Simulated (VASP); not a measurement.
# Ba2ScNbO6 (Fm-3m) in VASP: further runs

Runs on Ba2ScNbO6. Level: r2SCAN. Tasks: single point.

Everything below comes from runs of VASP 6.6.1. Logs are shortened: lines on timing, memory, paths and dates and some standing lists are left out, and cuts for length are marked.

## (1) The cell of the first run

The structure is cubic, space group Fm-3m (No. 225). The conventional cell has a = 8.288 Å, b = 8.288 Å, c = 8.288 Å, α = 90.00°, β = 90.00°, γ = 90.00°. Within 3.9 Å of Ba (site symmetry -43m) lie 12 O at 2.93 Å and 4 Sc at 3.59 Å and 4 Nb at 3.59 Å. Sc (site symmetry m-3m) has 6 O at 2.12 Å within 2.8 Å. Within 2.7 Å of Nb (site symmetry m-3m) lie 6 O at 2.02 Å. Within 2.7 Å of O (site symmetry 4mm) lie 1 Nb at 2.02 Å and 1 Sc at 2.12 Å.

## (2) Single point, r2SCAN

POSCAR reads:

```
Ba2ScNbO6
1.0
    0.0000000000      4.1441703800      4.1441703800
    4.1441703800      0.0000000000      4.1441703800
    4.1441703800      4.1441703800      0.0000000000
Ba Sc Nb O
2 1 1 6
Direct
    0.2500000000      0.2500000000      0.2500000000
    0.7500000000      0.7500000000      0.7500000000
    0.5000000000      0.5000000000      0.5000000000
    0.0000000000      0.0000000000      0.0000000000
    0.7561754100      0.2438245900      0.2438245900
    0.2438245900      0.7561754100      0.7561754100
    0.2438245900      0.7561754100      0.2438245900
    0.7561754100      0.2438245900      0.7561754100
    0.2438245900      0.2438245900      0.7561754100
    0.7561754100      0.7561754100      0.2438245900
```

INCAR.step1 reads:

```
  PREC = Accurate
  ENCUT = 520
  ISMEAR = 0
  SIGMA = 0.1
  LREAL = F
  LASPH = T
  NELM = 100
  NBANDS = 51
  GGA = PE
  ALGO = Normal
  EDIFF = 1E-4
  LWAVE = T
  LCHARG = F
```

INCAR.step2 reads:

```
  PREC = Accurate
  ENCUT = 520
  EDIFF = 1E-6
  ISMEAR = 0
  SIGMA = 0.1
  LREAL = F
  LASPH = T
  NELM = 100
  ALGO = Normal
  ISIF = 2
  LWAVE = F
  LCHARG = F
  METAGGA = R2SCAN
  LMIXTAU = T
  NBANDS = 51
  ISTART = 1
```

KPOINTS reads:

```
regular mesh
0
Gamma
  4 4 4
```

Potentials or basis: VASP PAW PBE potentials, release 64 (Ba_sv, Sc_sv, Nb_sv, O).

Run with:

```sh
$ cat potpaw_PBE.64/Ba_sv/POTCAR potpaw_PBE.64/Sc_sv/POTCAR potpaw_PBE.64/Nb_sv/POTCAR potpaw_PBE.64/O/POTCAR > POTCAR
$ cp INCAR.step1 INCAR
$ mpirun -np 1 vasp_std > vasp.out
$ cp INCAR.step2 INCAR
$ mpirun -np 1 vasp_std > vasp.out
```

OUTCAR:

```text
PREC = Accurate
   ENCUT = 520
   EDIFF = 1E-6
   ISMEAR = 0
   LREAL = F
   LASPH = T
   NELM = 100
   ISIF = 2
   METAGGA = R2SCAN
   ISTART = 1

 ion  position               nearest neighbor table
   1  0.250  0.250  0.250-   5 2.93   8 2.93  10 2.93   6 2.93   7 2.93  10 2.93   6 2.93   8 2.93
                             9 2.93   5 2.93   7 2.93   9 2.93   3 3.59   4 3.59   4 3.59   4 3.59
   2  0.750  0.750  0.750-   6 2.93   8 2.93  10 2.93   5 2.93   7 2.93  10 2.93   5 2.93   8 2.93
                             9 2.93   6 2.93   7 2.93   9 2.93   4 3.59   3 3.59   3 3.59   4 3.59
   3  0.500  0.500  0.500-   5 2.12   6 2.12   7 2.12   8 2.12   9 2.12  10 2.12   1 3.59   1 3.59
                             1 3.59   2 3.59   1 3.59   2 3.59   2 3.59   2 3.59
   4  0.000  0.000  0.000-   5 2.02   6 2.02   7 2.02   8 2.02   9 2.02  10 2.02   2 3.59   2 3.59
                             1 3.59   2 3.59   2 3.59   1 3.59   1 3.59   1 3.59
   5  0.756  0.244  0.244-   4 2.02   3 2.12   1 2.93   2 2.93   2 2.93   1 2.93
   6  0.244  0.756  0.756-   4 2.02   3 2.12   2 2.93   2 2.93   1 2.93   1 2.93
   7  0.244  0.756  0.244-   4 2.02   3 2.12   1 2.93   2 2.93   2 2.93   1 2.93
   8  0.756  0.244  0.756-   4 2.02   3 2.12   2 2.93   2 2.93   1 2.93   1 2.93
   9  0.244  0.244  0.756-   4 2.02   3 2.12   1 2.93   2 2.93   2 2.93   1 2.93
  10  0.756  0.756  0.244-   4 2.02   3 2.12   2 2.93   2 2.93   1 2.93   1 2.93

  LATTYP: Found a face centered cubic cell.
 ALAT       =     8.2883407600

  Lattice vectors:

 A1 = (   0.0000000000,   4.1441703800,   4.1441703800)
 A2 = (   4.1441703800,   0.0000000000,   4.1441703800)
 A3 = (   4.1441703800,   4.1441703800,   0.0000000000)

Analysis of symmetry for initial positions (statically):
=====================================================================
 Subroutine PRICEL returns:
 Original cell was already a primitive cell.

 Routine SETGRP: Setting up the symmetry group for a
 face centered cubic supercell.

 Subroutine GETGRP returns: Found 48 space group operations
 (whereof 48 operations were pure point group operations)
 out of a pool of 48 trial point group operations.

The static configuration has the point symmetry O_h .

Analysis of symmetry for dynamics (positions and initial velocities):
=====================================================================
 Subroutine PRICEL returns:
 Original cell was already a primitive cell.

 Routine SETGRP: Setting up the symmetry group for a
 face centered cubic supercell.

 Subroutine GETGRP returns: Found 48 space group operations
 (whereof 48 operations were pure point group operations)
 out of a pool of 48 trial point group operations.

The dynamic configuration has the point symmetry O_h .

 Subroutine INISYM returns: Found 48 space group operations
 (whereof 48 operations are pure point group operations),
 and found     1 'primitive' translations

----------------------------------------------------------------------------------------

                                     Primitive cell

  volume of cell :     142.3452

  direct lattice vectors                    reciprocal lattice vectors
     0.000000000  4.144170380  4.144170380    -0.120651410  0.120651410  0.120651410
     4.144170380  0.000000000  4.144170380     0.120651410 -0.120651410  0.120651410
     4.144170380  4.144170380  0.000000000     0.120651410  0.120651410 -0.120651410

  length of vectors
     5.860741956  5.860741956  5.860741956     0.208974372  0.208974372  0.208974372

  position of ions in fractional coordinates (direct lattice)
     0.250000000  0.250000000  0.250000000
     0.750000000  0.750000000  0.750000000
     0.500000000  0.500000000  0.500000000
     0.000000000  0.000000000  0.000000000
     0.756175410  0.243824590  0.243824590
     0.243824590  0.756175410  0.756175410
     0.243824590  0.756175410  0.243824590
     0.756175410  0.243824590  0.756175410
     0.243824590  0.243824590  0.756175410
     0.756175410  0.756175410  0.243824590

  ion indices of the primitive-cell ions
   primitive index   ion index
                 1           1
                 2           2
                 3           3
                 4           4
                 5           5
                 6           6
                 7           7
                 8           8
                 9           9
                10          10

----------------------------------------------------------------------------------------

 KPOINTS: regular mesh

Automatic generation of k-mesh.
 Grid dimensions read from file:
 generate k-points for:    4    4    4

 Generating k-lattice:

  Cartesian coordinates                     Fractional coordinates (reciprocal lattice)
    -0.030162853  0.030162853  0.030162853     0.250000000  0.000000000  0.000000000
     0.030162853 -0.030162853  0.030162853     0.000000000  0.250000000  0.000000000
     0.030162853  0.030162853 -0.030162853     0.000000000  0.000000000  0.250000000

  Length of vectors
     0.052243593  0.052243593  0.052243593

  Shift w.r.t. Gamma in fractional coordinates (k-lattice)
     0.000000000  0.000000000  0.000000000

 Subroutine IBZKPT returns following result:
 ===========================================

 Found      8 irreducible k-points:

 Following reciprocal coordinates:
            Coordinates               Weight
  0.000000  0.000000  0.000000      1.000000
  0.250000  0.000000  0.000000      8.000000
  0.500000  0.000000  0.000000      4.000000
  0.250000  0.250000  0.000000      6.000000
  0.500000  0.250000  0.000000     24.000000
 -0.250000  0.250000  0.000000     12.000000
  0.500000  0.500000  0.000000      3.000000
 -0.250000  0.500000  0.250000      6.000000
   k-points           NKPTS =      8   k-points in BZ     NKDIM =      8   number of bands    NBANDS=     51
   number of dos      NEDOS =    301   number of ions     NIONS =     10
   total plane-waves  NPLWV = 110592
   dimension x,y,z NGX =    48 NGY =   48 NGZ =   48
   dimension x,y,z NGXF=    96 NGYF=   96 NGZF=   96
   ions per type =               2   1   1   6
   NGX,Y,Z   is equivalent  to a cutoff of  13.62, 13.62, 13.62 a.u.
   NGXF,Y,Z  is equivalent  to a cutoff of  27.23, 27.23, 27.23 a.u.
 SYSTEM =  unknown system
   PREC   = accura    normal or accurate (medium, high low for compatibility)
   ISTART =      1    job   : 0-new  1-cont  2-samecut
   ICHARG =      0    charge: 1-file 2-atom 10-const
   ISPIN  =      1    spin polarized calculation?
   LNONCOLLINEAR =      F non collinear calculations
   LSORBIT =      F    spin-orbit coupling
   LASPH  =      T    aspherical Exc in radial PAW
   ENCUT  =  520.0 eV  38.22 Ry    6.18 a.u.  10.90 10.90 10.90*2*pi/ulx,y,z
   NELM   =    100;   NELMIN=  2; NELMDL=  0     # of ELM steps
   EDIFF  = 0.1E-05   stopping-criterion for ELM
   LREAL  =      F    real-space projection
   EDIFFG = 0.1E-04   stopping-criterion for IOM
   NSW    =      0    number of steps for IOM
   IBRION =     -1    ionic relax: 0-MD 1-quasi-New 2-CG
   NFREE  =      0    steps in history (QN), initial steepest desc. (CG)
   ISIF   =      2    stress and relaxation
   ISYM   =      2    0-nonsym 1-usesym 2-fastsym
   POTIM  = 0.5000    time-step for ionic-motion
   TEBEG  =    0.0;   TEEND  =   0.0 temperature during run
   PSTRESS=    0.0 pullay stress
   NELECT =      80.0000    total number of electrons
   NUPDOWN=      -1.0000    fix difference up-down
   EMIN   =  10.00;   EMAX   =-10.00  energy-range for DOS
   EFERMI =   0.00;   METHOD = LEGACY
   ISMEAR =     0;   SIGMA  =   0.10  broadening in eV -4-tet -1-fermi 0-gaus
   EFERMI_NEDOS =   21; number of points for ismear=-14 and -15
   IALGO  =     38    algorithm
   IMIX   =      4    mixing-type and parameters
     AMIX     =   0.40;   BMIX     =  1.00
     AMIX_MAG =   1.60;   BMIX_MAG =  1.00
  volume/ion in A,a.u.               =      14.23        96.06
  Fermi-wavevector in a.u.,A,eV,Ry     =   1.351006  2.553031 24.833582  1.825217
  Thomas-Fermi vector in A             =   2.478463
   LORBIT       =      0    0 simple, 1 ext, 2 COOP (PROOUT), +10 PAW based schemes
   METAGGA = R2SCAN    functional components
   LHFCALC =     F    Hartree Fock is set to
   AEXX    =    0.0000 exact exchange contribution
   IVDW    =     0    specifies the selected vdW correction
   LEPSILON=     F    determine dielectric tensor
   LRPA    =     F    only Hartree local field effects (RPA)
 non-spin polarized calculation
 Gauss-broadening in eV      SIGMA  =   0.10
  energy-cutoff  :      520.00
  volume of cell :      142.35
 maximum number of plane-waves:      3860
 NGX is ok and might be reduce to    48
   NGX = 21   NGY = 21   NGZ = 21

 number of electron      79.9999990 magnetization

 Free energy of the ion-electron system (eV)
  ---------------------------------------------------
  ext. energy  EPLUGINS =         0.00000000
  ---------------------------------------------------
  free energy    TOTEN  =      -159.05706904 eV

  energy without entropy =     -159.05706904  energy(sigma->0) =     -159.05706904

 E-fermi :   3.4775     XC(G=0): -11.4641

 val. band max:        2.9126680584   @ k =   0.0000   0.0000   0.0000
 cond. band min:       5.9939104666   @ k =   0.0000   0.0000   0.0000
 fundamental gap:      3.0812424082
 Fermi energy:         3.4775380148

 k-point     1 :       0.0000    0.0000    0.0000
  band No.  band energies     occupation
      1     -53.5256      2.00000
      2     -46.2533      2.00000
      3     -28.9048      2.00000
      4     -28.9048      2.00000
      5     -28.9048      2.00000
      6     -24.0119      2.00000
[... 43 lines left out ...]
     50       9.3038      0.00000
     51       9.7695      0.00000
[... 376 lines left out ...]
     50      10.6302      0.00000
     51      11.3890      0.00000

------------------------ aborting loop because EDIFF is reached ----------------------------------------

  FORCE on cell =-STRESS in cart. coord.  units (eV):
  Direction    XX          YY          ZZ          XY          YZ          ZX
  --------------------------------------------------------------------------------------
  -------------------------------------------------------------------------------------
  Total       -1.7654521     -1.7654521     -1.7654521     -0.0000000     -0.0000000     -0.0000000
  in kB      -19.8711833    -19.8711833    -19.8711833     -0.0000000     -0.0000000     -0.0000000
  external PRESSURE =     -19.8711833 kB  Pullay stress =       0.0000000 kB

 VOLUME and BASIS-vectors are now :
 -----------------------------------------------------------------------------
  energy-cutoff  :      520.00
  volume of cell :      142.35
      direct lattice vectors                 reciprocal lattice vectors
     0.000000000  4.144170380  4.144170380    -0.120651410  0.120651410  0.120651410
     4.144170380  0.000000000  4.144170380     0.120651410 -0.120651410  0.120651410
     4.144170380  4.144170380  0.000000000     0.120651410  0.120651410 -0.120651410

 POSITION                                       TOTAL-FORCE (eV/Angst)
 -----------------------------------------------------------------------------------
      2.07209      2.07209      2.07209         0.000000     -0.000000      0.000000
      6.21626      6.21626      6.21626         0.000000     -0.000000      0.000000
      4.14417      4.14417      4.14417         0.000000     -0.000000     -0.000000
      0.00000      0.00000      0.00000         0.000000     -0.000000      0.000000
      2.02090      4.14417      4.14417        -0.470799     -0.000000      0.000000
      6.26744      4.14417      4.14417         0.470799     -0.000000      0.000000
      4.14417      2.02090      4.14417         0.000000     -0.470799      0.000000
      4.14417      6.26744      4.14417         0.000000      0.470799      0.000000
      4.14417      4.14417      2.02090         0.000000     -0.000000     -0.470799
      4.14417      4.14417      6.26744         0.000000     -0.000000      0.470799
 -----------------------------------------------------------------------------------
    total drift:                               -0.000000     -0.000000     -0.000000

  FREE ENERGIE OF THE ION-ELECTRON SYSTEM (eV)
  ---------------------------------------------------
  free  energy   TOTEN  =      -159.0570690370 eV

  energy  without entropy=     -159.0570690370  energy(sigma->0) =     -159.05706904
```

It took 5.9 min on 1 thread of Intel Xeon Platinum 8488C (Sapphire Rapids), shared host; peak memory 0.39 GiB.

Results:

```
Free energy            : -159.0571 eV
Pressure               : -2.0 GPa
Largest force          : 0.471 eV/Å
Band gap on the k mesh : 3.08 eV
```

Forces in eV/Å, atoms in the order of the input:
```
Ba   0.000  0.000  0.000
Ba   0.000  0.000  0.000
Sc   0.000  0.000  0.000
Nb   0.000  0.000  0.000
O   -0.471  0.000  0.000
O    0.471  0.000  0.000
O    0.000 -0.471  0.000
O    0.000  0.471  0.000
O    0.000  0.000 -0.471
O    0.000  0.000  0.471
```

Levels at points of the mesh, in eV from the valence-band top:
```
           k point  band 37  band 38  band 39  band 40  band 41  band 42  band 43  band 44
(0.00, 0.00, 0.00)    -0.27     0.00     0.00     0.00     3.08     3.08     3.08     5.31
(0.50, 0.00, 0.00)    -0.64    -0.64    -0.64    -0.44     4.10     4.10     4.12     5.54
(0.50, 0.50, 0.00)    -0.95    -0.64    -0.64    -0.08     3.20     4.57     4.57     5.96
```

Caveat: the PAW data sets were made with another functional, which shifts forces and pressure a little; spin-orbit coupling is left out, which moves the levels of the heavy elements. A k mesh can miss the band edges.

(Continued in part 2 of 2.)
